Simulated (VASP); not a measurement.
Wanted: the native input for a VASP 6.6.1 run.

```
Task                   : work function
Functional             : PBE
Potentials or basis    : VASP PAW PBE potentials, release 64 (In_d, Te)
Cutoff                 : 520 eV
k mesh                 : 7 × 7 × 1
Occupations            : gaussian, width 0.05 eV
Spin                   : no spin polarisation
Dipole correction      : yes
Further INCAR settings : ALGO = Normal; EDIFF = 1e-06
```

The structure of In4Te3 lies in POSCAR:

```
In4Te3
1.0
    3.6100000000      0.0000000000      0.0000000000
    0.0000000000      3.6100000000      0.0000000000
    0.0000000000      0.0000000000     25.8300000000
In Te
4 3
Direct
    0.0000000000      0.0000000000      0.2903600465
    0.0000000000      0.0000000000      0.4301200155
    0.0000000000      0.0000000000      0.5698799845
    0.0000000000      0.0000000000      0.7096399535
    0.5000000000      0.5000000000      0.3602400310
    0.5000000000      0.5000000000      0.5000000000
    0.5000000000      0.5000000000      0.6397599690
```

The cell isn't the ideal one: the (1 0 0) slab of InTe, cut from the database cell, not relaxed.

The input as run:

INCAR

```
  ALGO = Normal
  DIPOL = 0.5 0.5 0.500
  EDIFF = 1E-6
  ENCUT = 520
  GGA = PE
  IDIPOL = 3
  ISIF = 2
  ISMEAR = 0
  LASPH = T
  LCHARG = T
  LDIPOL = T
  LELF = T
  LREAL = F
  LVACPOTAV = T
  LVHAR = T
  LWAVE = F
  NELM = 60
  PREC = Accurate
  SIGMA = 0.05
```

KPOINTS

```
k-points
0
Gamma
  7 7 1
```

Potentials or basis: VASP PAW PBE potentials, release 64 (In_d, Te).

Run with:

```console
$ cat potpaw_PBE.64/In_d/POTCAR potpaw_PBE.64/Te/POTCAR > POTCAR
$ mpirun -np 1 vasp_std > vasp.out
```

It gave:

* Largest force: 0.822 eV/Å
* Band gap on the k mesh: none (metal or under the smearing width)
* Work function of the upper face: 4.13 eV
* Work function of the lower face: 4.13 eV

Wall time 110 s on 1 thread of Intel(R) Xeon(R) 6975P-C (Granite Rapids) (shared host), peak memory 0.45 GiB.
